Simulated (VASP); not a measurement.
# LaBr3 (P6_3/m) in VASP: a series of runs

The runs below take LaBr3 through single point, with LDA.

Program: VASP 6.6.1. These are calculated values, not measurements. Logs are shortened: lines on timing, memory, paths and dates and some standing lists are left out, and cuts for length are marked.

## Step 1: The cell of the first run

It takes space group P6_3/m (No. 176, hexagonal). Conventional cell: a = 7.965 Å, b = 7.965 Å, c = 4.512 Å, α = 90.00°, β = 90.00°, γ = 120.00°. Within 4.1 Å of La (site symmetry -6) lie 9 Br at 3.10 to 3.16 Å. Br (site symmetry m) has 3 La at 3.10 to 3.16 Å and 8 Br at 3.58 to 3.68 Å within 4.1 Å.

## Step 2: Single point, LDA

The input, INCAR:

```
ALGO     = Normal         # electronic algorithm
EDIFF    = 1E-6           # SCF threshold, eV
ENCUT    = 520            # plane-wave cutoff, eV
GGA      = CA             # functional
ISIF     = 2              # what is computed and relaxed
ISMEAR   = 0              # smearing method
LASPH    = True           # aspherical terms in the spheres
LCHARG   = False          # write CHGCAR
LREAL    = False          # projectors in reciprocal space
LUSENCCL = False        
LWAVE    = False          # write WAVECAR
NBANDS   = 42             # bands
NELM     = 100            # most SCF steps
PREC     = Accurate       # precision mode
SIGMA    = 0.01           # smearing width, eV
```

The input, KPOINTS:

```
k-points
0
Gamma
  2 2 3
```

The input, POSCAR:

```
LaBr3
1.0
    7.9648000000      0.0000000000      0.0000000000
   -3.9824000000      6.8977191361      0.0000000000
    0.0000000000      0.0000000000      4.5119000000
La Br
2 6
Direct
    0.3333333333      0.6666666667      0.2500000000
    0.6666666667      0.3333333333      0.7500000000
    0.3842954537      0.2982892572      0.2500000000
    0.0860061966      0.3842954537      0.7500000000
    0.7017107428      0.0860061966      0.2500000000
    0.6157045463      0.7017107428      0.7500000000
    0.9139938034      0.6157045463      0.2500000000
    0.2982892572      0.9139938034      0.7500000000
```

Potentials or basis: VASP PAW LDA potentials, release 64 (La, Br).

Command:

```bash
> cat potpaw_LDA.64/La/POTCAR potpaw_LDA.64/Br/POTCAR > POTCAR
> mpirun -np 1 vasp_std > vasp.out
```

OUTCAR:

```text
EDIFF = 1E-6
   ENCUT = 520
   GGA = CA
   ISIF = 2
   ISMEAR = 0
   LASPH = True
   LREAL = False
   NELM = 100
   PREC = Accurate

 ion  position               nearest neighbor table
   1  0.333  0.667  0.250-   8 3.10   8 3.10   4 3.10   4 3.10   6 3.10   6 3.10   7 3.16   3 3.16
                             5 3.16
   2  0.667  0.333  0.750-   5 3.10   5 3.10   7 3.10   7 3.10   3 3.10   3 3.10   4 3.16   6 3.16
                             8 3.16
   3  0.384  0.298  0.250-   2 3.10   2 3.10   1 3.16
   4  0.086  0.384  0.750-   1 3.10   1 3.10   2 3.16
   5  0.702  0.086  0.250-   2 3.10   2 3.10   1 3.16
   6  0.616  0.702  0.750-   1 3.10   1 3.10   2 3.16
   7  0.914  0.616  0.250-   2 3.10   2 3.10   1 3.16
   8  0.298  0.914  0.750-   1 3.10   1 3.10   2 3.16

  LATTYP: Found a hexagonal cell.
 ALAT       =     7.9648000000
 C/A-ratio  =     0.5664800121

  Lattice vectors:

 A1 = (   7.9648000000,   0.0000000000,   0.0000000000)
 A2 = (  -3.9824000000,   6.8977191361,   0.0000000000)
 A3 = (   0.0000000000,   0.0000000000,   4.5119000000)

Analysis of symmetry for initial positions (statically):
=====================================================================
 Subroutine PRICEL returns:
 Original cell was already a primitive cell.

 Routine SETGRP: Setting up the symmetry group for a
 hexagonal supercell.

 Subroutine GETGRP returns: Found 12 space group operations
 (whereof  6 operations were pure point group operations)
 out of a pool of 24 trial point group operations.

The static configuration has the point symmetry S_6 .
 The point group associated with its full space group is C_6h.

Analysis of symmetry for dynamics (positions and initial velocities):
=====================================================================
 Subroutine PRICEL returns:
 Original cell was already a primitive cell.

 Routine SETGRP: Setting up the symmetry group for a
 hexagonal supercell.

 Subroutine GETGRP returns: Found 12 space group operations
 (whereof  6 operations were pure point group operations)
 out of a pool of 24 trial point group operations.

The dynamic configuration has the point symmetry S_6 .
 The point group associated with its full space group is C_6h.

[... 89 lines left out ...]
   EDIFF  = 0.1E-05   stopping-criterion for ELM
   LREAL  =      F    real-space projection
   EDIFFG = 0.1E-04   stopping-criterion for IOM
   NSW    =      0    number of steps for IOM
   IBRION =     -1    ionic relax: 0-MD 1-quasi-New 2-CG
   NFREE  =      0    steps in history (QN), initial steepest desc. (CG)
   ISIF   =      2    stress and relaxation
   ISYM   =      2    0-nonsym 1-usesym 2-fastsym
   POTIM  = 0.5000    time-step for ionic-motion
   TEBEG  =    0.0;   TEEND  =   0.0 temperature during run
   PSTRESS=    0.0 pullay stress
   NELECT =      64.0000    total number of electrons
   NUPDOWN=      -1.0000    fix difference up-down
   EMIN   =  10.00;   EMAX   =-10.00  energy-range for DOS
   EFERMI =   0.00;   METHOD = LEGACY
   ISMEAR =     0;   SIGMA  =   0.01  broadening in eV -4-tet -1-fermi 0-gaus
   EFERMI_NEDOS =   21; number of points for ismear=-14 and -15
   IALGO  =     38    algorithm
   IMIX   =      4    mixing-type and parameters
     AMIX     =   0.40;   BMIX     =  1.00
     AMIX_MAG =   1.60;   BMIX_MAG =  1.00
  volume/ion in A,a.u.               =      30.98       209.10
  Fermi-wavevector in a.u.,A,eV,Ry     =   1.042449  1.969943 14.785454  1.086700
  Thomas-Fermi vector in A             =   2.177115
   LORBIT       =      0    0 simple, 1 ext, 2 COOP (PROOUT), +10 PAW based schemes
   GGA     = CA    functional components
   LHFCALC =     F    Hartree Fock is set to
   AEXX    =    0.0000 exact exchange contribution
   IVDW    =     0    specifies the selected vdW correction
   LEPSILON=     F    determine dielectric tensor
   LRPA    =     F    only Hartree local field effects (RPA)
 non-spin polarized calculation
 Gauss-broadening in eV      SIGMA  =   0.01
  energy-cutoff  :      520.00
  volume of cell :      247.88
 maximum number of plane-waves:      6683
 NGX is ok and might be reduce to    60
   NGX = 29   NGY = 29   NGZ = 17

 number of electron      63.9999994 magnetization

 Free energy of the ion-electron system (eV)
  ---------------------------------------------------
  ext. energy  EPLUGINS =         0.00000000
  ---------------------------------------------------
  free energy    TOTEN  =       -40.21572330 eV

  energy without entropy =      -40.21572330  energy(sigma->0) =      -40.21572330

 E-fermi :   2.0677     XC(G=0):  -9.0720

 val. band max:        2.0163965504   @ k =   0.0000   0.0000   0.0000
 cond. band min:       4.9647754266   @ k =   0.0000   0.0000   0.3333
 fundamental gap:      2.9483788762
 Fermi energy:         2.0676786922

 k-point     1 :       0.0000    0.0000    0.0000
  band No.  band energies     occupation
      1     -29.3428      2.00000
      2     -29.3363      2.00000
      3     -13.4567      2.00000
      4     -13.4567      2.00000
      5     -13.2114      2.00000
      6     -13.2114      2.00000
[... 169 lines left out ...]
     41       5.1487      0.00000
     42       5.1795      0.00000

------------------------ aborting loop because EDIFF is reached ----------------------------------------

  FORCE on cell =-STRESS in cart. coord.  units (eV):
  Direction    XX          YY          ZZ          XY          YZ          ZX
  --------------------------------------------------------------------------------------
  -------------------------------------------------------------------------------------
  Total       -4.1317712     -4.1317712     -4.8028887     -0.0000000      0.0000000      0.0000000
  in kB      -26.7058865    -26.7058865    -31.0436840     -0.0000001      0.0000000      0.0000000
  external PRESSURE =     -28.1518190 kB  Pullay stress =       0.0000000 kB

 VOLUME and BASIS-vectors are now :
 -----------------------------------------------------------------------------
  energy-cutoff  :      520.00
  volume of cell :      247.88
      direct lattice vectors                 reciprocal lattice vectors
     7.964800000  0.000000000  0.000000000     0.125552431  0.072487730 -0.000000000
    -3.982400000  6.897719136  0.000000000     0.000000000  0.144975459  0.000000000
     0.000000000  0.000000000  4.511900000     0.000000000 -0.000000000  0.221636118

 POSITION                                       TOTAL-FORCE (eV/Angst)
 -----------------------------------------------------------------------------------
     -0.00000      4.59848      1.12797        -0.000000     -0.000000      0.000000
      3.98240      2.29924      3.38392        -0.000000     -0.000000      0.000000
      1.87293      2.05752      1.12797         0.144229      0.163261      0.000000
     -0.84540      2.65076      3.38392        -0.069273      0.206537      0.000000
      5.24647      0.59325      1.12797        -0.213503      0.043276      0.000000
      2.10947      4.84020      3.38392        -0.144229     -0.163261     -0.000000
      4.82780      4.24696      1.12797         0.069273     -0.206537     -0.000000
     -1.26407      6.30447      3.38392         0.213503     -0.043276     -0.000000
 -----------------------------------------------------------------------------------
    total drift:                                0.000000     -0.000000      0.000000

  FREE ENERGIE OF THE ION-ELECTRON SYSTEM (eV)
  ---------------------------------------------------
  free  energy   TOTEN  =       -40.2157232977 eV

  energy  without entropy=      -40.2157232977  energy(sigma->0) =      -40.21572330
```

stdout:

```text
Offloading initialized ...    1 GPUs detected
 POSCAR found type information on POSCAR LaBr
 POSCAR found :  2 types and       8 ions
 scaLAPACK will be used selectively (only on CPU)
 LDA part: xc-table for (Slater(with rela. corr.)+CA(PZ))
 , standard interpolation
 POSCAR, INCAR and KPOINTS ok, starting setup
 FFT: planning ... GRIDC
 FFT: planning ... GRID_SOFT
 FFT: planning ... GRID
 WAVECAR not read
 entering main loop
```

Run time: 27 s. Hardware: 1 × NVIDIA H100 80GB with 1 thread of AMD EPYC 7R13 (Zen 3), shared host; peak memory 1.4 GiB.

What came out:

- Free energy: -40.2157 eV
- Pressure: -2.8 GPa
- Largest force: 0.218 eV/Å
- Band gap on the k mesh: 2.95 eV, indirect (least direct gap 2.97 eV)

Forces in eV/Å, atoms in the order of the input:
```
La   0.000  0.000  0.000
La   0.000  0.000  0.000
Br   0.144  0.163  0.000
Br  -0.069  0.207  0.000
Br  -0.214  0.043  0.000
Br  -0.144 -0.163  0.000
Br   0.069 -0.207  0.000
Br   0.214 -0.043  0.000
```

Levels at points of the mesh, in eV from the valence-band top:
```csv
k point,band 29,band 30,band 31,band 32,band 33,band 34,band 35,band 36
"(0.00, 0.00, 0.00)",-0.59,-0.08,0.00,0.00,2.97,3.03,3.03,3.04
"(0.50, 0.00, 0.00)",-0.63,-0.58,-0.32,-0.04,3.03,3.03,3.03,3.08
```

Caveat: the k points lie up to 0.46 Å⁻¹ apart; spin-orbit coupling is left out, which moves the levels of the heavy elements. A hybrid or GW would open this gap; LDA tends to underestimate it.

(Continued in part 2 of 2.)
